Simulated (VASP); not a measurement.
# EuInPt4 (F-43m) in VASP: relaxation of cell and atoms with PBEsol

Aim: the relaxation of cell and atoms of EuInPt4 with PBEsol.

All numbers are computed with VASP 6.6.1; they aren't measurements. Logs are shortened: lines on timing, memory, paths and dates and some standing lists are left out, and cuts for length are marked.

## 1. The cell of the first run

The structure is cubic, space group F-43m (No. 216). The conventional cell has a = 7.676 Å, b = 7.676 Å, c = 7.676 Å, α = 90.00°, β = 90.00°, γ = 90.00°. Within 4.2 Å of Eu (site symmetry -43m) lie 12 Pt at 3.18 Å and 4 In at 3.32 Å. In (site symmetry -43m) has 12 Pt at 3.18 Å and 4 Eu at 3.32 Å within 4.2 Å. Within 3.6 Å of Pt (site symmetry 3m) lie 6 Pt at 2.70 to 2.73 Å and 3 In at 3.18 Å and 3 Eu at 3.18 Å.

## 2. Relaxation of cell and atoms, PBEsol, collinear spin, ferromagnetic start

INCAR reads:

```
  PREC = Accurate
  ENCUT = 600
  EDIFF = 1E-7
  ISMEAR = 0
  SIGMA = 0.05
  LREAL = F
  LASPH = T
  NELM = 200
  ALGO = Normal
  ISIF = 3
  LWAVE = F
  LCHARG = F
  ISPIN = 2
  MAGMOM = 7.22 0 0 0 0 0
  LORBIT = 11
  LMAXMIX = 6
  GGA = PS
  IBRION = 2
  NSW = 100
  EDIFFG = -0.005
  GGA_COMPAT = F
  NELMIN = 4
  KPAR = 4
```

KPOINTS reads:

```
Automatic mesh
0
Gamma
  8 8 8
```

POSCAR reads:

```
EuInPt4
1.0
    0.0000000000      3.8380188100      3.8380188100
    3.8380188100      0.0000000000      3.8380188100
    3.8380188100      3.8380188100      0.0000000000
Eu In Pt
1 1 4
Direct
    0.5000000000      0.5000000000      0.5000000000
    0.7500000000      0.7500000000      0.7500000000
    0.1244651500      0.6266045500      0.1244651500
    0.6266045500      0.1244651500      0.1244651500
    0.1244651500      0.1244651500      0.6266045500
    0.1244651500      0.1244651500      0.1244651500
```

Potentials or basis: VASP PAW PBE potentials, release 64 (Eu, In_d, Pt).

Run with:

```sh
> cat potpaw_PBE.64/Eu/POTCAR potpaw_PBE.64/In_d/POTCAR potpaw_PBE.64/Pt/POTCAR > POTCAR
> mpirun -np 4 vasp_std > vasp.out
```

OUTCAR:

```text
PREC = Accurate
   ENCUT = 600
   EDIFF = 1E-7
   ISMEAR = 0
   LREAL = F
   LASPH = T
   NELM = 200
   ISIF = 3
   ISPIN = 2
   LORBIT = 11
   GGA = PS
   IBRION = 2
   NSW = 100
   EDIFFG = -0.005
   NELMIN = 4

 ion  position               nearest neighbor table
   1  0.500  0.500  0.500-   3 3.18   5 3.18   6 3.18   4 3.18   5 3.18   6 3.18   3 3.18   4 3.18
                             6 3.18   3 3.18   4 3.18   5 3.18   2 3.32   2 3.32   2 3.32   2 3.32
   2  0.750  0.750  0.750-   3 3.18   4 3.18   5 3.18   3 3.18   4 3.18   6 3.18   4 3.18   5 3.18
                             6 3.18   3 3.18   5 3.18   6 3.18   1 3.32   1 3.32   1 3.32   1 3.32
   3  0.124  0.627  0.124-   4 2.70   5 2.70   6 2.70   4 2.73   5 2.73   6 2.73   2 3.18   2 3.18
                             2 3.18   1 3.18   1 3.18   1 3.18
   4  0.627  0.124  0.124-   3 2.70   5 2.70   6 2.70   3 2.73   5 2.73   6 2.73   2 3.18   2 3.18
                             2 3.18   1 3.18   1 3.18   1 3.18
   5  0.124  0.124  0.627-   3 2.70   4 2.70   6 2.70   3 2.73   4 2.73   6 2.73   2 3.18   2 3.18
                             2 3.18   1 3.18   1 3.18   1 3.18
   6  0.124  0.124  0.124-   3 2.70   4 2.70   5 2.70   4 2.73   3 2.73   5 2.73   2 3.18   2 3.18
                             2 3.18   1 3.18   1 3.18   1 3.18

  LATTYP: Found a face centered cubic cell.
 ALAT       =     7.6760376200

  Lattice vectors:

 A1 = (   0.0000000000,   3.8380188100,   3.8380188100)
 A2 = (   3.8380188100,   0.0000000000,   3.8380188100)
 A3 = (   3.8380188100,   3.8380188100,   0.0000000000)

Analysis of symmetry for initial positions (statically):
=====================================================================
 Subroutine PRICEL returns:
 Original cell was already a primitive cell.

 Routine SETGRP: Setting up the symmetry group for a
 face centered cubic supercell.

 Subroutine GETGRP returns: Found 24 space group operations
 (whereof 24 operations were pure point group operations)
 out of a pool of 48 trial point group operations.

The static configuration has the point symmetry T_d .

Analysis of symmetry for dynamics (positions and initial velocities):
=====================================================================
 Subroutine PRICEL returns:
 Original cell was already a primitive cell.

 Routine SETGRP: Setting up the symmetry group for a
 face centered cubic supercell.

 Subroutine GETGRP returns: Found 24 space group operations
 (whereof 24 operations were pure point group operations)
[... 147 lines left out ...]
  Thomas-Fermi vector in A             =   2.518735
   LORBIT       =     11    0 simple, 1 ext, 2 COOP (PROOUT), +10 PAW based schemes
   GGA     = PS    functional components
   LHFCALC =     F    Hartree Fock is set to
   AEXX    =    0.0000 exact exchange contribution
   IVDW    =     0    specifies the selected vdW correction
   LEPSILON=     F    determine dielectric tensor
   LRPA    =     F    only Hartree local field effects (RPA)
 conjugate gradient relaxation of ions
 spin polarized calculation
 Gauss-broadening in eV      SIGMA  =   0.05
  energy-cutoff  :      600.00
  volume of cell :      113.07
 maximum number of plane-waves:      3812
 NGX is ok and might be reduce to    48
   NGX = 21   NGY = 21   NGZ = 21

--------------------------------------- Ionic step        1  -------------------------------------------

 number of electron      70.0000005 magnetization       6.6243399

 Free energy of the ion-electron system (eV)
  ---------------------------------------------------
  ext. energy  EPLUGINS =         0.00000000
  ---------------------------------------------------
  free energy    TOTEN  =       -46.84746568 eV

  energy without entropy =      -46.84276347  energy(sigma->0) =      -46.84511458

------------------------ aborting loop because EDIFF is reached ----------------------------------------

  FORCE on cell =-STRESS in cart. coord.  units (eV):
  Direction    XX          YY          ZZ          XY          YZ          ZX
  --------------------------------------------------------------------------------------
  -------------------------------------------------------------------------------------
  Total       -4.2471763     -4.2471763     -4.2471763      0.0000000     -0.0000000      0.0000000
  in kB      -60.1810248    -60.1810248    -60.1810248      0.0000000     -0.0000000      0.0000000
  external PRESSURE =     -60.1810248 kB  Pullay stress =       0.0000000 kB
[... 189 lines left out ...]
--------------------------------------- Ionic step        6  -------------------------------------------

 number of electron      69.9999999 magnetization      -6.6108594

 Free energy of the ion-electron system (eV)
  ---------------------------------------------------
  ext. energy  EPLUGINS =         0.00000000
  ---------------------------------------------------
  free energy    TOTEN  =       -46.93188141 eV

  energy without entropy =      -46.92732525  energy(sigma->0) =      -46.92960333

 E-fermi :   8.8979     XC(G=0): -12.5350

 val. band max:        8.8942617250   @ k =   0.2500   0.1250   0.0000
 cond. band min:       8.9027469018   @ k =   0.3750   0.1250   0.0000
 fundamental gap:      0.0084851769
 Fermi energy:         8.8978533835

 spin component 1

 k-point     1 :       0.0000    0.0000    0.0000
  band No.  band energies     occupation
      1     -29.1064      1.00000
      2      -8.7641      1.00000
      3      -8.7641      1.00000
      4      -8.7641      1.00000
      5      -5.6553      1.00000
      6      -5.6553      1.00000
[... 1165 lines left out ...]
     45      13.4449      0.00000
     46      13.6458      0.00000

 [... further k-points ...]

 spin component 2

 k-point     1 :       0.0000    0.0000    0.0000
  band No.  band energies     occupation
      1     -32.0543      1.00000
      2     -10.8495      1.00000
      3     -10.8495      1.00000
      4     -10.8495      1.00000
      5      -5.6572      1.00000
      6      -5.6572      1.00000
[... 1200 lines left out ...]
  FREE ENERGIE OF THE ION-ELECTRON SYSTEM (eV)
  ---------------------------------------------------
  free  energy   TOTEN  =       -46.9318814069 eV

  energy  without entropy=      -46.9273252513  energy(sigma->0) =      -46.92960333

 reached required accuracy - stopping structural energy minimisation

 total charge

# of ion       s       p       d       f       tot
--------------------------------------------------
    1        2.041   5.715   0.478   6.485  14.719
    2        0.900   0.529   9.885   0.000  11.315
    3        0.710   0.573   8.096   0.000   9.379
    4        0.710   0.573   8.096   0.000   9.379
    5        0.710   0.573   8.096   0.000   9.379
    6        0.710   0.573   8.096   0.000   9.379
--------------------------------------------------
tot          5.782   8.537  42.748   6.485  63.551

 magnetization (x)

# of ion       s       p       d       f       tot
--------------------------------------------------
    1        0.007   0.090  -0.080  -6.413  -6.397
    2        0.018  -0.022  -0.002   0.000  -0.005
    3        0.006  -0.003   0.027   0.000   0.030
    4        0.006  -0.003   0.027   0.000   0.030
    5        0.006  -0.003   0.027   0.000   0.030
    6        0.006  -0.003   0.027   0.000   0.030
--------------------------------------------------
tot          0.049   0.056   0.028  -6.413  -6.281
```

CONTCAR:

```text
EuInPt4
   1.00000000000000
    -0.0000000000000000    3.7885470348473267    3.7885470348473267
     3.7885470348473267   -0.0000000000000000    3.7885470348473267
     3.7885470348473267    3.7885470348473267    0.0000000000000000
  Eu              In              Pt
     1     1     4
Direct
     0.5000000000000000    0.5000000000000000    0.5000000000000000
     0.7500000000000000    0.7500000000000000    0.7500000000000000
     0.1245045153821370    0.6264864538535890    0.1245045153821370
     0.6264864538535890    0.1245045153821370    0.1245045153821370
     0.1245045153821370    0.1245045153821370    0.6264864538535890
     0.1245045153821370    0.1245045153821370    0.1245045153821370

  0.00000000E+00  0.00000000E+00  0.00000000E+00
  0.00000000E+00  0.00000000E+00  0.00000000E+00
  0.00000000E+00  0.00000000E+00  0.00000000E+00
  0.00000000E+00  0.00000000E+00  0.00000000E+00
  0.00000000E+00  0.00000000E+00  0.00000000E+00
  0.00000000E+00  0.00000000E+00  0.00000000E+00
```

Run time: 27 min. Hardware: 4 MPI ranks of AMD EPYC 9R45 (Zen 5), shared host; peak memory 0.67 GiB.

Results:

```
Free energy                                           : -46.9319 eV
Relaxed volume                                        : 18.13 Å³/atom
Relaxed cell                                          : a = 5.358 Å, b = 5.358 Å, c = 5.358 Å, α = 60.00°, β = 60.00°, γ = 60.00°
Space group after relaxing (to 0.05 Å)                : F-43m (No. 216)
Energy gained by relaxing                             : 14.1 meV/atom
Ionic steps                                           : 6
Pressure after relaxing                               : 0.0 GPa
Net moment                                            : -6.61 μB per cell
Site moments                                          : Eu -6.40; In -0.01; Pt +0.03 μB
Valence electrons inside the program's atomic spheres : Eu 14.72; In 11.31; Pt 9.38
```

The path:
```
step  energy change (eV)  largest force (eV/Å)  pressure (GPa)  volume (Å³)
   1              0.0000                0.0007           -6.02       113.07
   2              0.1826                0.0693           13.31       101.88
   3             -0.0844                0.0207           -0.13       108.84
   4             -0.0844                0.0212            0.02       108.76
   5             -0.0844                0.0150            0.01       108.75
   6             -0.0844                0.0002            0.01       108.75
```

Final structure:
```
Eu In Pt
1.0
     0.00000    3.78855    3.78855
     3.78855    0.00000    3.78855
     3.78855    3.78855    0.00000
Eu In Pt
1 1 4
Direct
  0.50000 0.50000 0.50000
  0.75000 0.75000 0.75000
  0.12450 0.62649 0.12450
  0.62649 0.12450 0.12450
  0.12450 0.12450 0.62649
  0.12450 0.12450 0.12450
```

Caveat: the PAW data sets were made with another functional, which shifts forces and pressure a little; spin-orbit coupling is left out, which moves the levels of the heavy elements; without U or exact exchange the f levels are misplaced, which can shift volumes. The state reached can hang on the start; a lower one may exist.
